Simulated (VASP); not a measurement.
## BiIr2: energy above the fitted minimum against volume, fitted and tested on a withheld row

System: BiIr2, 1 Bi and 2 Ir in the cell, space group Fm-3m. It takes the structure of COD entry 9009054, PIr2 (space group 225 there), with some of its atoms replaced by other elements, volume scaled by an estimate. From the study “BiIr2: structure and properties in VASP”.

Method: Birch-Murnaghan fit, vdW-DF-cx; plane waves and PAW; invented cell (VASP 6.6.1). Spin-orbit coupling is left out, and with elements this heavy it would split and shift bands near the Fermi level. The k-sampling is coarse for a metal, so the Fermi level, pressures and the shape of the cell carry errors. With an odd electron count and no spin the cell is a metal by construction. Modes at Γ alone can't show that the crystal is stable at other wave vectors. All values are for a static lattice at zero temperature.

Results; the value marked ? is withheld:

```csv
volume (Å³/atom),energy above the fitted minimum (eV/atom)
18.472,0.04674
18.865,0.02007
19.258,?
19.651,0.00001
20.044,0.00404
20.437,0.01602
20.83,0.03500
```

**Question.** Fit the rows given and predict the energy above the fitted minimum at volume = 19.258 Å³/atom.

**Law.** Energy against volume follows the Birch–Murnaghan form, which is a polynomial in the Eulerian strain: third order, a cubic in t = (V/19.651)^(−2/3) − 1. In symbols, E = c0 + c1 t + c2 t² + c3 t³, with energy above the fitted minimum in eV/atom.

**Fit.** Least squares on 6 rows gives c0 = 1.7551e-6, c1 = 0.0198243, c2 = 25.226 and c3 = 15.6411.

```csv
volume (Å³/atom),t,computed,fit,computed − fit
18.472,0.042111,0.04674,0.046738,0.000002
18.865,0.027587,0.02007,0.020075,-0.000005
19.651,0,0.00001,0.000002,0.000008
20.044,-0.013114,0.00404,0.004045,-0.000005
20.437,-0.025807,0.01602,0.016022,-0.000002
20.83,-0.038099,0.03500,0.034998,0.000002
```

The slope vanishes at t = -3.93e-4, so the minimum lies at V = 19.651 × (1 + t)^(−3/2) = 19.66 Å³/atom. There B = V d²E/dV² = (4/9)(1 + t)² (d²E/dt²) / V = 182 GPa.

**Prediction.** At volume = 19.258 Å³/atom, t = 0.013559, so the law predicts 0.004947 eV/atom. The computed value is 0.00494 eV/atom, within one unit of its last digit of the prediction. The row lies between fitted rows, so this is an interpolation. The miss is of the size of the rounding of the printed values.

Measured cost of this study's runs, whether or not they are used above (VASP, vdW-DF-cx, BiIr2, 3 atoms, cutoff 400 eV), all on 1 MPI rank of AMD EPYC 9R14 (Zen 4), shared host:

| run | k-mesh | runs | wall time |
| --- | --- | --- | --- |
| cell relaxation | 5×5×5 | 1 | 49 s |
| cell relaxation | 6×6×6 | 1 | 26 s |
| SCF | 6×6×6 | 7 | 25 to 31 s each |
| SCF and bands | 6×6×6 | 1 | 82 s |
| SCF and DOS | 9×9×9 | 1 | 39 s |

[Lines on the potential files, build, host, timing and source positions are cut from VASP's logs without a mark.]

[Logs are printed without paths, hosts, clocks, repeated set-up lines and the standing remarks that a program may print on its own settings, such as how far it seeks lower states.]

[Hosts, paths, dates, database ids (printed as entryN), source tags and the programs' standing remarks are cut or masked in the printed files.]

[A measured line is paired with the nearest computed mode of its activity, which favours agreement.]

[In band tables of VASP the shares of atoms and orbitals are scaled to a sum of 1 inside the atoms' spheres.]
